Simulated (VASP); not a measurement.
# Ba2H3NO6: formation energy of a vacancy on the Ba site, part 8 of 11

Aim: the formation energy and local structure of a vacancy on the Ba site in Ba2H3NO6. The start is a cell from a database of measured crystal structures.

VASP 6.6.1, plane waves and PAW; the level of theory is named at each step.

So far. Step 7 (Going on with the relaxation, charge 0): Levels at the Fermi energy are partly filled: the carrier is shared among close levels or spread over a band.

## (9) Going on with the relaxation, charge 1

Level of this step: PBE, spin-polarised, with small moments to start from; plane waves and PAW (Ba_sv, O, N, H) (VASP).

This cell carries charge +1, set by NELECT and balanced by a uniform background.

The input, INCAR:

```
SYSTEM = Ba3H6N2O12
PREC = Normal
ENCUT = 400
EDIFF = 1E-05
NELM = 120
ISMEAR = 0
SIGMA = 0.05
LREAL = Auto
ALGO = Fast
GGA = PE
NELECT = 117
NBANDS = 95
ISPIN = 2
MAGMOM = 0 0 0 0 0.6 0.6 0.6 0.6 0 0 0 0 0 0 0 0 0 0 0 0 0 0 0
LORBIT = 11
LWAVE = True
LCHARG = .FALSE.
NCORE = 4
IBRION = 2
NSW = 50
ISIF = 2
EDIFFG = -0.03
POTIM = 0.25
MAXMIX = 40
ISYM = 0
```

The input, POSCAR:

```
Ba3H6N2O12
1.0
    7.0720693552      0.0000000000      0.0000000000
   -3.5360346776      6.1245917190      0.0000000000
    0.0000000000      0.0000000000      7.6799165504
Ba O N H
3 12 2 6
Direct
    0.6656737379      0.3333966435      0.5008702054
    0.3348669614      0.6679111633      0.9998884122
    0.3312097154      0.6662418241      0.4991057883
    0.0144288635      0.4361354562      0.2605182226
    0.0187532102      0.4411233506      0.7347195248
    0.5609140668      0.5781082204      0.2626270105
    0.5617671239      0.5804486785      0.7362659866
    0.4239051094      0.9818383389      0.2638818042
    0.4248336519      0.9831859383      0.7366300710
    0.8360043458      0.0303712964      0.9981714080
    0.8207150770      0.0027288015      0.4988920301
    0.9687553065      0.8075522240      0.0069369644
    0.9946695345      0.8187227595      0.5038621059
    0.1906286190      0.1617463943      0.9973955310
    0.1786133908      0.1764292085      0.4977766875
    0.9982996480      0.0001021608      0.0004218440
    0.9979225125      0.9992215884      0.5002682564
    0.9519412385      0.2861015140      0.2165011743
    0.9573798439      0.2934626897      0.7818056673
    0.7093602159      0.6623513058      0.2145222529
    0.7110889414      0.6707463450      0.7801010778
    0.3353877922      0.0423173466      0.2192426820
    0.3308406436      0.0382388317      0.7810436231
```

The input, KPOINTS:

```
Automatic mesh
0
Gamma
2 2 2
0 0 0
```

Potentials, in the order of the species: Ba_sv, O, N and H (PBE family, release 64).

Launch:

```
> mpirun -np 4 vasp_std
```

Log:

```text
[... set-up lines as in an earlier step ...]
 entering main loop
       N       E                     dE             d eps       ncg     rms          rms(c)
DAV:   1     0.651732096121E+03    0.65173E+03   -0.49503E+04  3040   0.910E+02
DAV:   2    -0.904647879240E+02   -0.74220E+03   -0.71387E+03  3920   0.248E+02
DAV:   3    -0.143571041020E+03   -0.53106E+02   -0.52405E+02  3760   0.675E+01
DAV:   4    -0.145047065035E+03   -0.14760E+01   -0.14719E+01  4632   0.930E+00
DAV:   5    -0.145065915391E+03   -0.18850E-01   -0.18846E-01  3696   0.103E+00BRMIX: very serious problems
 the old and the new charge density differ
 old charge density:   118.00000 new  117.00000
    0.263E+01
RMM:   6    -0.132728585141E+03    0.12337E+02   -0.40999E+01  3040   0.148E+01    0.172E+01
RMM:   7    -0.129010741198E+03    0.37178E+01   -0.69489E+00  3040   0.723E+00    0.108E+01
RMM:   8    -0.129780558707E+03   -0.76982E+00   -0.19118E+00  3040   0.355E+00    0.142E+01
RMM:   9    -0.130399082372E+03   -0.61852E+00   -0.10396E+00  3040   0.270E+00    0.140E+01
[...]
RMM:  41    -0.128637730760E+03   -0.14403E-04   -0.12583E-05  2136   0.127E-02    0.423E-02
RMM:  42    -0.128637749250E+03   -0.18490E-04   -0.17810E-05  2182   0.167E-02    0.227E-02
RMM:  43    -0.128637752114E+03   -0.28647E-05   -0.91836E-06  2094   0.103E-02
   1 F= -.12863775E+03 E0= -.12862040E+03  d E =-.128638E+03  mag=    -2.2360
[... from here on, the cycles between the ionic steps are left out ...]
   2 F= -.12863973E+03 E0= -.12862257E+03  d E =-.197977E-02  mag=    -2.2414
   5 F= -.12864580E+03 E0= -.12862878E+03  d E =-.528562E-02  mag=    -2.2457
   9 F= -.12865494E+03 E0= -.12863812E+03  d E =-.247138E-02  mag=    -2.2441
  13 F= -.12866456E+03 E0= -.12864802E+03  d E =-.314440E-02  mag=    -2.2427
  17 F= -.12867527E+03 E0= -.12865898E+03  d E =-.419283E-02  mag=    -2.2192
  21 F= -.12868299E+03 E0= -.12866679E+03  d E =-.134257E-02  mag=    -2.1984
  25 F= -.12868710E+03 E0= -.12867085E+03  d E =-.103365E-02  mag=    -2.1851
  29 F= -.12869001E+03 E0= -.12867377E+03  d E =-.785056E-03  mag=    -2.1812
  33 F= -.12869320E+03 E0= -.12867688E+03  d E =-.671913E-03  mag=    -2.1723
  37 F= -.12869449E+03 E0= -.12867808E+03  d E =-.476749E-03  mag=    -2.1687
  41 F= -.12869596E+03 E0= -.12867952E+03  d E =-.368262E-03  mag=    -2.1672
  45 F= -.12869669E+03 E0= -.12868024E+03  d E =-.209062E-03  mag=    -2.1707
  49 F= -.12869697E+03 E0= -.12868050E+03  d E =-.940160E-04  mag=    -2.1709
  50 F= -.12869703E+03 E0= -.12868057E+03  d E =-.155238E-03  mag=    -2.1711
[...]
writing wavefunctions
```

It took 8.3 min on 4 MPI ranks of AMD EPYC 9R45, shared host; peak memory 0.69 GiB.

OUTCAR, selected parts (step 9):

```text
 ion  position               nearest neighbor table
   1  0.666  0.333  0.501-   9 2.85   5 2.85   7 2.85   8 2.86   6 2.86   4 2.87  13 3.03  11 3.04
                            15 3.05   3 4.08   3 4.09   3 4.09
   2  0.335  0.668  1.000-   8 2.84   9 2.84   6 2.84   7 2.84   4 2.85   5 2.85  10 3.17  14 3.19
                            12 3.20   3 3.83   3 3.85
   3  0.331  0.666  0.499-   5 2.68   8 2.69   9 2.70   7 2.71   6 2.71   4 2.72  13 3.07  11 3.07
                            15 3.07   2 3.83   2 3.85   1 4.08   1 4.09   1 4.09
   4  0.014  0.436  0.261-  18 0.98   3 2.72   2 2.85   1 2.87
   5  0.019  0.441  0.735-  19 0.98   3 2.68   2 2.85   1 2.85
   6  0.561  0.578  0.263-  20 0.98   3 2.71   2 2.84   1 2.86
   7  0.562  0.580  0.736-  21 0.98   3 2.71   2 2.84   1 2.85
   8  0.424  0.982  0.264-  22 0.98   3 2.69   2 2.84   1 2.86
   9  0.425  0.983  0.737-  23 0.98   3 2.70   2 2.84   1 2.85
  10  0.836  0.030  0.998-  16 1.27   2 3.17
  11  0.821  0.003  0.499-  17 1.27   1 3.04   3 3.07
  12  0.969  0.808  0.007-  16 1.27   2 3.20
[...]
22  0.335  0.042  0.219-   8 0.98
  23  0.331  0.038  0.781-   9 0.98

 spin component 1
 k-point     1 :       0.0000    0.0000    0.0000
  band No.  band energies     occupation
    ...
     53      -1.6282      1.00000
     54      -1.4276      0.99924
     55      -1.4110      0.99656
     56      -1.4031      0.99342
     57      -1.3754      0.95505
     58      -1.3125      0.46682
     59      -1.2901      0.23655
     60      -1.1823      0.00008
     61       2.0369      0.00000
     62       2.4396      0.00000
    ...

 k-point     2 :       0.5000    0.0000    0.0000
  band No.  band energies     occupation
    ...
     54      -1.5542      1.00000
     55      -1.4985      1.00000
     56      -1.4666      0.99999
     57      -1.3962      0.98882
     58      -1.3514      0.84532
     59      -1.2412      0.01787
     60      -1.0901      0.00000
     61       2.1384      0.00000
     62       2.3935      0.00000
     63       5.0104      0.00000
    ...

  Total      -14.4543873    -14.7110152    -13.5988419      0.0577955     -0.1438700      0.0345963
  in kB      -69.6193743    -70.8554190    -65.4986504      0.2783715     -0.6929481      0.1666325
  external PRESSURE =     -68.6578146 kB  Pullay stress =       0.0000000 kB

 POSITION                                       TOTAL-FORCE (eV/Angst)
 -----------------------------------------------------------------------------------
      3.53466      2.04154      3.85241        -0.006167     -0.004750     -0.009553
     -0.01006      4.09591      7.66845        -0.000537     -0.001778      0.004801
     -0.01257      4.08202      3.83216         0.002190      0.003264      0.001264
     -1.48582      2.72447      1.99005        -0.001784     -0.001450     -0.002796
     -1.46049      2.71813      5.66949        -0.007788     -0.000732     -0.001337
      1.92580      3.51182      2.00058        -0.004149     -0.004139      0.004197
      1.87989      3.47516      5.65666         0.001901     -0.005943      0.004199
     -0.42294      6.03694      2.01511         0.001935      0.000656     -0.000579
     -0.45741      6.05925      5.67829        -0.001659      0.006660      0.005468
      5.83657      0.29724      7.64263         0.005611      0.003989      0.013164
      2.27129      6.04339      3.83252        -0.010795     -0.004727      0.001312
      3.88448      4.90689      0.07711         0.004599      0.006801      0.013433
     -2.85869      5.02912      3.90567        -0.009061      0.001315      0.004107
      0.87190      0.91429      7.67904        -0.002467     -0.011126      0.019841
[...]
-----------------------------------------------------------------------------------
    total drift:                               -0.002655      0.006641      0.006531

  FREE ENERGIE OF THE ION-ELECTRON SYSTEM (eV)
  ---------------------------------------------------
  free  energy   TOTEN  =      -128.6970317571 eV

  energy  without entropy=     -128.6640986321  energy(sigma->0) =     -128.68056519

 magnetization (x)
# of ion       s       p       d       tot
------------------------------------------
    1        0.001  -0.003   0.005   0.003
    2        0.001  -0.001   0.006   0.005
    3        0.000  -0.022   0.006  -0.016
    4       -0.005  -0.315   0.000  -0.320
    5       -0.004  -0.296   0.000  -0.300
    6       -0.005  -0.332   0.000  -0.337
    7       -0.004  -0.289   0.000  -0.293
    8       -0.004  -0.298   0.000  -0.302
    9        0.004   0.271   0.000   0.275
   10       -0.001  -0.084   0.000  -0.085
   11       -0.001  -0.092   0.000  -0.094
   12       -0.001  -0.087   0.000  -0.088
   13       -0.000  -0.045   0.000  -0.045
[...]
--------------------------------------------------
tot          0.000  -1.780   0.017  -1.763

[... 5 parts as in an earlier step ...]

[... 15 further parts left out ...]
[key lines of the parts left out:]
E-fermi :  -1.3155
```

CONTCAR:

```
Ba3H6N2O12
   1.00000000000000
     7.0720693552000000    0.0000000000000000    0.0000000000000000
    -3.5360346776000000    6.1245917189999997    0.0000000000000000
     0.0000000000000000    0.0000000000000000    7.6799165503999998
  Ba              O               N               H
     3    12     2     6
Direct
     0.6664730530522482    0.3333353950689463    0.5016218507310846
     0.3329597089183527    0.6687649382209383    0.9985065784758446
     0.3314705711000964    0.6664965324102516    0.4989847478419147
     0.0123240564213592    0.4448406412380649    0.2591244066881897
     0.0153880613068855    0.4438055018396857    0.7382226916995663
     0.5590087394041611    0.5733959373763031    0.2604948800827680
     0.5495238726615619    0.5674107516247846    0.7365522248253096
     0.4330408219189620    0.9856891838064198    0.2623875355930194
     0.4299877286784993    0.9893315281760545    0.7393686390162157
     0.8495657664433125    0.0485326292425188    0.9951452173534487
     0.8145337724246331    0.9867420697598402    0.4990308787725705
     0.9498593442770623    0.8011786437465326    0.0100405613223438
     0.0063451800271412    0.8211355038242156    0.5085561915960572
     0.1979281031972008    0.1492815491605275    0.9998863382181049
     0.1710071542943745    0.1778074645612163    0.4881314795477306
     0.9993366815950909    0.9998532276799380    0.0019240380289288
     0.9972279107086475    0.9944100640446382    0.4986177912112965
     0.9449275501729910    0.3000917686022913    0.2036888509527962
     0.9521157015398337    0.2988492460196789    0.7929359758282578
     0.7004841618780828    0.6459228002234134    0.1993329604079746
     0.6970702843827732    0.6548446860708007    0.7852375475686720
     0.3461210621777914    0.0456352039473226    0.2120362184128630
     0.3612602634189497    0.0611268133555935    0.8016207261250248
```

Step by step (22 of 50):

```
step  energy less that of the first step (eV)  largest force (eV/Å)
   1                                   0.0000                0.2429
   3                                  -0.0028                0.1152
   6                                  -0.0093                0.2505
   8                                  -0.0147                0.3056
  10                                  -0.0222                0.2155
  13                                  -0.0268                0.1206
  15                                  -0.0293                0.1129
  17                                  -0.0375                0.1228
  20                                  -0.0439                0.1799
  22                                  -0.0460                0.1760
  24                                  -0.0483                0.1636
  27                                  -0.0504                0.0963
  29                                  -0.0523                0.1228
  31                                  -0.0537                0.1109
  34                                  -0.0555                0.0919
  36                                  -0.0563                0.0822
  38                                  -0.0568                0.0911
  41                                  -0.0582                0.0629
  43                                  -0.0585                0.0685
  45                                  -0.0589                0.0633
  48                                  -0.0591                0.0382
  50                                  -0.0593                0.0512
```

The atoms that moved most (Å):

```
atom      dx      dy      dz  length
 H23   0.134   0.140   0.158   0.250
 H18  -0.099   0.086  -0.098   0.164
 H20  -0.005  -0.101  -0.117   0.154
 O14   0.096  -0.076   0.019   0.124
 O12  -0.111  -0.039   0.024   0.120
 O10   0.032   0.111  -0.023   0.118
 H21  -0.043  -0.097   0.039   0.114
 H19  -0.056   0.033   0.085   0.108
```

Final coordinates:

```xyz
23
Lattice="7.0721 0.0000 0.0000 -3.5360 6.1246 0.0000 0.0000 0.0000 7.6799" Properties=species:S:1:pos:R:3 pbc="T T T"
Ba    3.5347    2.0415    3.8524
Ba   -0.0101    4.0959    7.6684
Ba   -0.0126    4.0820    3.8322
O    -1.4858    2.7245    1.9901
O    -1.4605    2.7181    5.6695
O     1.9258    3.5118    2.0006
O     1.8799    3.4752    5.6567
O    -0.4229    6.0369    2.0151
O    -0.4574    6.0593    5.6783
O     5.8366    0.2972    7.6426
O     5.8073   -0.0812    3.8325
O     3.8845    4.9069    0.0771
O     4.2134    5.0291    3.9057
O     0.8719    0.9143    7.6790
O     0.5806    1.0890    3.7488
N     7.0679   -0.0009    0.0148
N     3.5362    6.0904    3.8293
H     5.6215    1.8379    1.5643
H     5.6767    1.8303    6.0897
H     2.6699    3.9560    1.5309
H     2.6142    4.0107    6.0306
H     2.2864    0.2795    1.6284
H     2.3387    0.3744    6.1564
```

The run used up its steps with a largest force of 0.05 eV/Å at its last finished step, short of the threshold. The session uses it under a looser, picked bar, without proof that a minimum is near.

(Part 8 of 11 ends here.)

[Lines on the potential files, build, host, timing and source positions are cut from VASP's logs without a mark.]

[Logs are printed without paths, hosts, clocks, repeated set-up lines and the standing remarks that a program may print on its own settings, such as how far it seeks lower states.]

[Hosts, paths, dates, database ids (printed as entryN), source tags and the programs' standing remarks are cut or masked in the printed files.]

[In band tables of VASP the shares of atoms and orbitals are scaled to a sum of 1 inside the atoms' spheres.]

[Runs that stopped without an error message from VASP are left out.]
